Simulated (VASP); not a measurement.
# A VASP study of CdSe (Cadmoselite) (r2SCAN + rVV10): structure first, properties next, part 6 of 8

How well does r2SCAN + rVV10 reproduce what experiment finds for CdSe (Cadmoselite)? The cell is relaxed first, and properties follow on it. The start is a cell from a database of measured crystal structures.

VASP 6.6.1, plane waves and PAW; the level of theory is named at each step.

So far, gap on the k-mesh (eV): step 3 (full relaxation (r2SCAN + rVV10)) 1.07; step 4 (second relaxation) 1.07; step 7 (total and projected DOS (r2SCAN + rVV10)) 1.08. The relaxed cell has a = 4.316, c = 7.045 Å (conventional setting).

The database entry behind the starting cell differs from later determinations by our own check (inner coordinate of an old entry), so it need not match the best structure at ambient conditions.

## Step 8: Vibrations at Γ (r2SCAN + rVV10) (continued)

Level of this step: r2SCAN with rVV10; plane waves and PAW (Cd, Se) (VASP).

Parts of OUTCAR (step 8):

```text
   NELECT =      36.0000    total number of electrons

 E-fermi :   0.7770

 k-point     1 :       0.0000    0.0000    0.0000
  band No.  band energies     occupation
    ...
     14      -0.2072      2.00000
     15      -0.2072      2.00000
     16       0.5046      2.00000
     17       0.5610      2.00000
     18       0.5610      2.00000
     19       1.6322      0.00000
     20       3.1958      0.00000
     21       6.9093      0.00000
     22       6.9093      0.00000
     23       7.2081      0.00000
    ...

  Total       -0.0509656     -0.0509656      0.1148823      0.0000000     -0.0000000      0.0000000
  in kB       -0.7186391     -0.7186391      1.6198941      0.0000000     -0.0000000      0.0000000
  external PRESSURE =       0.0608719 kB  Pullay stress =       0.0000000 kB

 POSITION                                       TOTAL-FORCE (eV/Angst)
 -----------------------------------------------------------------------------------
     -0.00000      2.49163      0.03304         0.000000      0.000000     -0.055228
      2.15781      1.24581      3.55536        -0.000000     -0.000000     -0.014595
     -0.00000      2.49163      2.66414         0.000000     -0.000000      0.108183
      2.15781      1.24581      6.20146        -0.000000     -0.000000     -0.038360
 -----------------------------------------------------------------------------------
    total drift:                                0.000000      0.000000      0.008570

  FREE ENERGIE OF THE ION-ELECTRON SYSTEM (eV)
  ---------------------------------------------------
  free  energy   TOTEN  =       -70.6325958248 eV

  energy  without entropy=      -70.6325958248  energy(sigma->0) =      -70.63259582

 Eigenvectors and eigenvalues of the dynamical matrix
 ----------------------------------------------------

   1 f  =    5.707231 THz    35.859592 2PiTHz  190.372743 cm-1    23.603201 meV
             X         Y         Z           dx          dy          dz
     -0.000000  2.491630  0.033045     0.000000   -0.000000   -0.275274
      2.157814  1.245815  3.555361    -0.000000    0.000000    0.275274
     -0.000000  2.491630  2.679139     0.000000   -0.000000    0.651325
      2.157814  1.245815  6.201455    -0.000000    0.000000   -0.651325

   2 f  =    5.272017 THz    33.125058 2PiTHz  175.855546 cm-1    21.803299 meV
             X         Y         Z           dx          dy          dz
     -0.000000  2.491630  0.033045     0.000003    0.419223    0.000000
      2.157814  1.245815  3.555361    -0.000003   -0.419223    0.000000
     -0.000000  2.491630  2.679139     0.000003    0.569431   -0.000000
      2.157814  1.245815  6.201455    -0.000003   -0.569431   -0.000000

   3 f  =    5.272017 THz    33.125058 2PiTHz  175.855546 cm-1    21.803299 meV
             X         Y         Z           dx          dy          dz
     -0.000000  2.491630  0.033045     0.419223   -0.000003   -0.000000
      2.157814  1.245815  3.555361    -0.419223    0.000003   -0.000000
     -0.000000  2.491630  2.679139     0.569431   -0.000003    0.000000
      2.157814  1.245815  6.201455    -0.569431    0.000003    0.000000

   4 f  =    5.149593 THz    32.355850 2PiTHz  171.771949 cm-1    21.296998 meV
             X         Y         Z           dx          dy          dz
     -0.000000  2.491630  0.033045    -0.000010    0.453496    0.000000
      2.157814  1.245815  3.555361    -0.000010    0.453496    0.000000
     -0.000000  2.491630  2.679139     0.000012   -0.542532   -0.000000
      2.157814  1.245815  6.201455     0.000012   -0.542532   -0.000000

   5 f  =    5.149593 THz    32.355850 2PiTHz  171.771949 cm-1    21.296998 meV
             X         Y         Z           dx          dy          dz
     -0.000000  2.491630  0.033045    -0.453496   -0.000010    0.000000
      2.157814  1.245815  3.555361    -0.453496   -0.000010    0.000000
     -0.000000  2.491630  2.679139     0.542532    0.000012   -0.000000
      2.157814  1.245815  6.201455     0.542532    0.000012   -0.000000

   6 f  =    5.033077 THz    31.623758 2PiTHz  167.885393 cm-1    20.815126 meV
             X         Y         Z           dx          dy          dz
     -0.000000  2.491630  0.033045     0.000000   -0.000000    0.455043
      2.157814  1.245815  3.555361     0.000000   -0.000000    0.455043
     -0.000000  2.491630  2.679139    -0.000000    0.000000   -0.541235
      2.157814  1.245815  6.201455    -0.000000    0.000000   -0.541235

   7 f  =    3.733728 THz    23.459703 2PiTHz  124.543751 cm-1    15.441450 meV
             X         Y         Z           dx          dy          dz
     -0.000000  2.491630  0.033045     0.000000   -0.000000   -0.651325
      2.157814  1.245815  3.555361    -0.000000   -0.000000    0.651325
     -0.000000  2.491630  2.679139     0.000000   -0.000000   -0.275274
      2.157814  1.245815  6.201455     0.000000    0.000000    0.275274

   8 f  =    0.898707 THz     5.646742 2PiTHz   29.977634 cm-1     3.716751 meV
             X         Y         Z           dx          dy          dz
     -0.000000  2.491630  0.033045     0.000328    0.569431    0.000000
      2.157814  1.245815  3.555361    -0.000328   -0.569431    0.000000
     -0.000000  2.491630  2.679139    -0.000241   -0.419223    0.000000
      2.157814  1.245815  6.201455     0.000241    0.419223    0.000000

   9 f  =    0.898707 THz     5.646742 2PiTHz   29.977634 cm-1     3.716751 meV
             X         Y         Z           dx          dy          dz
     -0.000000  2.491630  0.033045    -0.569431    0.000328   -0.000000
      2.157814  1.245815  3.555361     0.569431   -0.000328   -0.000000
     -0.000000  2.491630  2.679139     0.419223   -0.000241   -0.000000
      2.157814  1.245815  6.201455    -0.419223    0.000241   -0.000000

  10 f/i=    0.006719 THz     0.042219 2PiTHz    0.224136 cm-1     0.027789 meV
             X         Y         Z           dx          dy          dz
     -0.000000  2.491630  0.033045     0.409199    0.356226    0.000000
      2.157814  1.245815  3.555361     0.409199    0.356226    0.000000
     -0.000000  2.491630  2.679139     0.342045    0.297765    0.000000
      2.157814  1.245815  6.201455     0.342045    0.297765    0.000000

  11 f/i=    0.006719 THz     0.042219 2PiTHz    0.224136 cm-1     0.027789 meV
             X         Y         Z           dx          dy          dz
     -0.000000  2.491630  0.033045    -0.356226    0.409199   -0.000000
      2.157814  1.245815  3.555361    -0.356226    0.409199   -0.000000
     -0.000000  2.491630  2.679139    -0.297765    0.342045   -0.000000
      2.157814  1.245815  6.201455    -0.297765    0.342045   -0.000000

  12 f/i=    0.007802 THz     0.049023 2PiTHz    0.260257 cm-1     0.032268 meV
             X         Y         Z           dx          dy          dz
     -0.000000  2.491630  0.033045    -0.000000   -0.000000    0.541235
      2.157814  1.245815  3.555361    -0.000000   -0.000000    0.541235
     -0.000000  2.491630  2.679139    -0.000000   -0.000000    0.455043
      2.157814  1.245815  6.201455    -0.000000   -0.000000    0.455043

 ELASTIC MODULI CONTR FROM IONIC RELAXATION (kBar)
 Direction    XX          YY          ZZ          XY          YZ          ZX
 --------------------------------------------------------------------------------
 XX        -318.9316    131.1945    179.9492      0.0000     -0.0000      0.0000
 YY         131.1945   -318.9316    179.9492     -0.0000     -0.0000     -0.0000
 ZZ         179.9492    179.9492   -344.9687     -0.0000      0.0000     -0.0000
 XY           0.0000     -0.0000     -0.0000   -225.0630      0.0000      0.0000
 YZ           0.0000      0.0000      0.0000      0.0000    -94.3179      0.0000
 ZX           0.0000     -0.0000     -0.0000      0.0000      0.0000    -94.3179
 --------------------------------------------------------------------------------

[... 10 parts as in an earlier step ...]

[... 7 further parts left out ...]
```

CONTCAR:

```
CdSe
   1.00000000000000
     4.3156289234000003    0.0000000000000000    0.0000000000000000
    -2.1578144617000001    3.7374442810000001    0.0000000000000000
     0.0000000000000000    0.0000000000000000    7.0446329691000003
  Cd              Se
     2     2
Direct
     0.3333333332999970    0.6666666667000030    0.0046907969000003
     0.6666666667000030    0.3333333332999970    0.5046907969000003
     0.3333333332999970    0.6666666667000029    0.3781799225447445
     0.6666666667000030    0.3333333332999970    0.8803092030999977
```

The last energy, forces, stress and levels in OUTCAR belong to the last displaced cell, not to the cell of POSCAR.

Numbers from this step:

* bands: 24
* irreducible k-points: 14
* pressure of the cell: 0.005821 GPa
* largest force of the cell: 0.002285 eV/Å

Transverse limit, no LO-TO splitting. Modes at Γ, with each element's share of the kinetic energy:

```csv
mode,frequency (cm⁻¹),symmetry,Cd %,Se %
1,-0.3,acoustic,59,41
2,-0.2,acoustic,59,41
3,-0.2,acoustic,59,41
4,30.0,E2,65,35
5,30.0,E2,65,35
6,124.5,B,85,15
7,167.9,A1,41,59
8,171.8,E1,41,59
9,171.8,E1,41,59
10,175.9,E2,35,65
11,175.9,E2,35,65
12,190.4,B,15,85
```

Displacements in mode 5 (30.0 cm⁻¹), the largest set to 1:
```
Cd1  0.00  1.00  0.00
Cd2  0.00 -1.00  0.00
Se3  0.00 -0.88  0.00
Se4  0.00  0.88  0.00
```

Displacements in mode 11 (175.9 cm⁻¹), the largest set to 1:
```
Cd1  0.00  0.62  0.00
Cd2  0.00 -0.62  0.00
Se3  0.00  1.00  0.00
Se4  0.00 -1.00  0.00
```

The three acoustic modes lie within 0.3 cm⁻¹ of zero, and all others are real. By the characters of their eigenvectors the optical modes sort into (cm⁻¹) Raman active: E2 30, A1 168, E1 172, E2 176; infrared active: A1 168, E1 172; silent: B 125, B 190. B labels carry no number here, since it depends on the setting of the axes.

## Step 9: Independent-particle dielectric function (r2SCAN + rVV10)

LOPTICS sums transitions from filled to empty bands. The mesh is finer than in the run before. NBANDS is raised for it.

File INCAR:

```
SYSTEM = CdSe
PREC = Accurate
ENCUT = 400
EDIFF = 1E-06
NELM = 100
ISMEAR = 0
SIGMA = 0.05
LREAL = .FALSE.
ALGO = Normal
METAGGA = R2SCAN
LUSE_VDW = .TRUE.
IVDW_NL = 2
BPARAM = 11.95
CPARAM = 0.0093
LASPH = .TRUE.
NBANDS = 50
LORBIT = 11
LWAVE = .FALSE.
LCHARG = .FALSE.
KPAR = 4
LOPTICS = .TRUE.
NEDOS = 1500
CSHIFT = 0.1
```

File POSCAR:

```
CdSe
1.0
    4.3156289234      0.0000000000      0.0000000000
   -2.1578144617      3.7374442810      0.0000000000
    0.0000000000      0.0000000000      7.0446329691
Cd Se
2 2
Direct
    0.3333333333      0.6666666667      0.0046907969
    0.6666666667      0.3333333333      0.5046907969
    0.3333333333      0.6666666667      0.3803092031
    0.6666666667      0.3333333333      0.8803092031
```

File KPOINTS:

```
Automatic mesh
0
Gamma
9 9 5
0 0 0
```

PAW data sets: Cd and Se (PBE family, release 64).

Command:

```sh
> mpirun -np 4 vasp_std
```

The program printed:

```text
[... set-up lines as in an earlier step ...]
 entering main loop
       N       E                     dE             d eps       ncg     rms          rms(c)
Total rVV10 correction in eV:      1.1451381    44.2282166
Total rVV10 correction in eV:      1.1451381    44.2282166
Total rVV10 correction in eV:      1.1451381    44.2282166
Total rVV10 correction in eV:      1.1451381    44.2282166
DAV:   1     0.172807703480E+03    0.17281E+03   -0.13546E+04  3624   0.539E+02
DAV:   2    -0.680652799833E+02   -0.24087E+03   -0.22191E+03  4106   0.180E+02
DAV:   3    -0.803354418981E+02   -0.12270E+02   -0.12167E+02  4356   0.434E+01
DAV:   4    -0.803939167025E+02   -0.58475E-01   -0.58462E-01  4136   0.302E+00
DAV:   5    -0.803942432157E+02   -0.32651E-03   -0.32651E-03  4194   0.197E-01    0.823E+00
Total rVV10 correction in eV:      1.1541357    44.2282163
Total rVV10 correction in eV:      1.1541357    44.2282163
Total rVV10 correction in eV:      1.1541357    44.2282163
Total rVV10 correction in eV:      1.1541357    44.2282163
DAV:   6    -0.706745071192E+02    0.97197E+01   -0.41627E+00  3784   0.153E+01    0.106E+01
Total rVV10 correction in eV:      1.1586830    44.2282163
Total rVV10 correction in eV:      1.1586830    44.2282163
Total rVV10 correction in eV:      1.1586830    44.2282163
Total rVV10 correction in eV:      1.1586830    44.2282163
DAV:   7    -0.706288085111E+02    0.45699E-01   -0.35757E-01  4214   0.267E+00    0.788E+00
Total rVV10 correction in eV:      1.1730775    44.2282163
Total rVV10 correction in eV:      1.1730775    44.2282163
Total rVV10 correction in eV:      1.1730775    44.2282163
Total rVV10 correction in eV:      1.1730775    44.2282163
DAV:   8    -0.706319415253E+02   -0.31330E-02   -0.16012E-01  3808   0.219E+00    0.178E+00
Total rVV10 correction in eV:      1.1788007    44.2282163
Total rVV10 correction in eV:      1.1788007    44.2282163
Total rVV10 correction in eV:      1.1788007    44.2282163
Total rVV10 correction in eV:      1.1788007    44.2282163
DAV:   9    -0.706383975857E+02   -0.64561E-02   -0.19514E-02  4164   0.585E-01    0.317E-01
Total rVV10 correction in eV:      1.1787604    44.2282163
Total rVV10 correction in eV:      1.1787604    44.2282163
Total rVV10 correction in eV:      1.1787604    44.2282163
Total rVV10 correction in eV:      1.1787604    44.2282163
DAV:  10    -0.706385337090E+02   -0.13612E-03   -0.19655E-03  4056   0.231E-01    0.105E-01
Total rVV10 correction in eV:      1.1785876    44.2282163
Total rVV10 correction in eV:      1.1785876    44.2282163
Total rVV10 correction in eV:      1.1785876    44.2282163
Total rVV10 correction in eV:      1.1785876    44.2282163
DAV:  11    -0.706386138780E+02   -0.80169E-04   -0.24752E-04  4024   0.684E-02    0.325E-02
Total rVV10 correction in eV:      1.1785750    44.2282163
Total rVV10 correction in eV:      1.1785750    44.2282163
Total rVV10 correction in eV:      1.1785750    44.2282163
Total rVV10 correction in eV:      1.1785750    44.2282163
DAV:  12    -0.706386185048E+02   -0.46268E-05   -0.94547E-06  4344   0.138E-02    0.229E-02
Total rVV10 correction in eV:      1.1786896    44.2282163
Total rVV10 correction in eV:      1.1786896    44.2282163
Total rVV10 correction in eV:      1.1786896    44.2282163
Total rVV10 correction in eV:      1.1786896    44.2282163
DAV:  13    -0.706386197634E+02   -0.12586E-05   -0.25385E-05  4046   0.315E-02    0.965E-03
Total rVV10 correction in eV:      1.1787002    44.2282163
Total rVV10 correction in eV:      1.1787002    44.2282163
Total rVV10 correction in eV:      1.1787002    44.2282163
Total rVV10 correction in eV:      1.1787002    44.2282163
DAV:  14    -0.706386200031E+02   -0.23975E-06   -0.64771E-07  3114   0.398E-03
Total rVV10 correction in eV:      1.1786784    44.2282163
Total rVV10 correction in eV:      1.1786784    44.2282163
Total rVV10 correction in eV:      1.1786784    44.2282163
Total rVV10 correction in eV:      1.1786784    44.2282163
Total rVV10 correction in eV:      1.1786962    44.2282163
Total rVV10 correction in eV:      1.1786962    44.2282163
Total rVV10 correction in eV:      1.1786962    44.2282163
Total rVV10 correction in eV:      1.1786962    44.2282163
   1 F= -.70638620E+02 E0= -.70638620E+02  d E =-.986935E-11
 optical routines
 imaginary and real dielectric function
 direction            1
 direction            2
 direction            3
```

The job ended after 3 min (4 MPI ranks of AMD EPYC 7R43, shared host; peak memory 1.5 GiB).

From OUTCAR (step 9):

```text
   k-points           NKPTS =     36   k-points in BZ     NKDIM =     36   number of bands    NBANDS=     50

   NELECT =      36.0000    total number of electrons

 E-fermi :   0.7598

 k-point     1 :       0.0000    0.0000    0.0000
  band No.  band energies     occupation
    ...
     14      -0.2054      2.00000
     15      -0.2054      2.00000
     16       0.5064      2.00000
     17       0.5570      2.00000
     18       0.5570      2.00000
     19       1.6325      0.00000
     20       3.1828      0.00000
     21       6.9080      0.00000
     22       6.9080      0.00000
     23       7.2044      0.00000
    ...

  Total       -0.0115541     -0.0115541     -0.0140186      0.0000000      0.0000000      0.0000000
  in kB       -0.1629184     -0.1629184     -0.1976683      0.0000000      0.0000000      0.0000000
  external PRESSURE =      -0.1745017 kB  Pullay stress =       0.0000000 kB

 POSITION                                       TOTAL-FORCE (eV/Angst)
 -----------------------------------------------------------------------------------
     -0.00000      2.49163      0.03304         0.000000      0.000000      0.001385
      2.15781      1.24581      3.55536        -0.000000     -0.000000      0.001385
     -0.00000      2.49163      2.67914         0.000000     -0.000000     -0.001385
      2.15781      1.24581      6.20146         0.000000     -0.000000     -0.001385
 -----------------------------------------------------------------------------------
    total drift:                               -0.000000      0.000000      0.007916

  FREE ENERGIE OF THE ION-ELECTRON SYSTEM (eV)
  ---------------------------------------------------
  free  energy   TOTEN  =       -70.6386200031 eV

  energy  without entropy=      -70.6386200031  energy(sigma->0) =      -70.63862000

 plasma frequency squared (from intraband transitions) (eV^2)
  --------------------------------------------------------------------------------------
       0.000       0.000       0.000
       0.000       0.000       0.000
       0.000       0.000       0.000

[... 9 parts as in an earlier step ...]

[... 7 further parts left out ...]
```

These are independent-particle spectra without excitons or local fields, and fine structure depends on the mesh and on CSHIFT.

Numbers from this step:

```yaml
scf_cycles: 14
bands: 50
irreducible_k_points: 36
fermi_energy: 0.7598 eV
pressure: -0.01745 GPa
gap_on_the_k_mesh: 1.075 eV
least_direct_gap_on_the_k_mesh: 1.075 eV
```

The imaginary dielectric function has structure finer than the step of the table below, so its rows give means over 1 eV, whole bins alone (the curve runs from 0 to 25.0 eV). Peaks (eV: height): xx 1.9: 2.98, 3.4: 5.14, 4.1: 8.25, 5.1: 9.05, 5.4: 7.62, 6.6: 8.42, 7.8: 7.03; zz 2.0: 3.82, 3.3: 3.91, 4.1: 8.58, 4.5: 11.4, 4.9: 10.2, 6.8: 8.56, 7.9: 7.56.

The imaginary dielectric function by photon energy; means over each step:

```csv
photon energy (eV),xx,zz
1,0.809,0.823
2,1.45,1.46
3,2.72,2.59
4,5.30,5.69
5,7.04,7.53
6,6.58,5.97
7,6.79,6.85
8,5.26,5.29
9,2.71,2.63
10,1.77,1.94
11,1.40,1.30
12,1.07,1.04
13,0.767,0.836
14,0.768,0.774
15,0.748,0.784
16,0.656,0.642
17,0.497,0.468
18,0.512,0.452
19,0.377,0.369
20,0.421,0.414
21,0.385,0.423
22,0.377,0.408
23,0.313,0.302
24,0.281,0.277
```

Table of real dielectric function by photon energy:

```csv
photon energy (eV),xx,zz
0.0,6.74,6.79
0.5,6.94,6.98
1.0,7.83,8.05
1.5,6.84,6.81
2.0,5.78,6.33
2.5,7.18,7.82
3.0,7.69,7.42
3.5,6.00,6.88
4.0,9.29,11.4
4.5,5.79,6.23
5.0,4.58,0.972
5.5,1.96,2.87
6.0,4.55,3.57
6.5,1.88,2.95
7.0,0.669,-0.750
7.5,-0.873,-0.285
8.0,-2.80,-2.95
8.5,-2.36,-2.22
9.0,-1.89,-1.70
9.5,-1.56,-1.26
10.0,-1.15,-1.18
10.5,-0.872,-1.11
11.0,-0.568,-0.554
11.5,-0.706,-0.700
12.0,-0.590,-0.528
12.5,-0.461,-0.320
13.0,-0.0905,-0.112
13.5,-0.0595,-0.130
14.0,0.0383,0.208
14.5,0.123,0.0598
15.0,-0.0284,-0.0885
15.5,0.108,0.0718
16.0,0.177,0.186
16.5,0.0815,0.0398
17.0,0.170,0.183
17.5,0.293,0.279
18.0,0.294,0.264
18.5,0.228,0.287
19.0,0.334,0.380
19.5,0.438,0.457
20.0,0.410,0.497
20.5,0.405,0.467
21.0,0.434,0.423
21.5,0.480,0.468
22.0,0.422,0.407
22.5,0.439,0.387
23.0,0.422,0.407
23.5,0.455,0.449
24.0,0.513,0.515
24.5,0.467,0.461
```

The mean of ε2 over directions passes 5 % of its top at 0.88 eV, against a least direct gap of 1.08 eV on this mesh; what lies under the gap is the tail of the broadening by CSHIFT.

(Part 6 of 8 ends here.)

[Lines on the potential files, build, host, timing and source positions are cut from VASP's logs without a mark.]

[Logs are printed without paths, hosts, clocks, repeated set-up lines and the standing remarks that a program may print on its own settings, such as how far it seeks lower states.]

[Hosts, paths, dates, database ids (printed as entryN), source tags and the programs' standing remarks are cut or masked in the printed files.]

[A measured line is paired with the nearest computed mode of its activity, which favours agreement.]

[In band tables of VASP the shares of atoms and orbitals are scaled to a sum of 1 inside the atoms' spheres.]
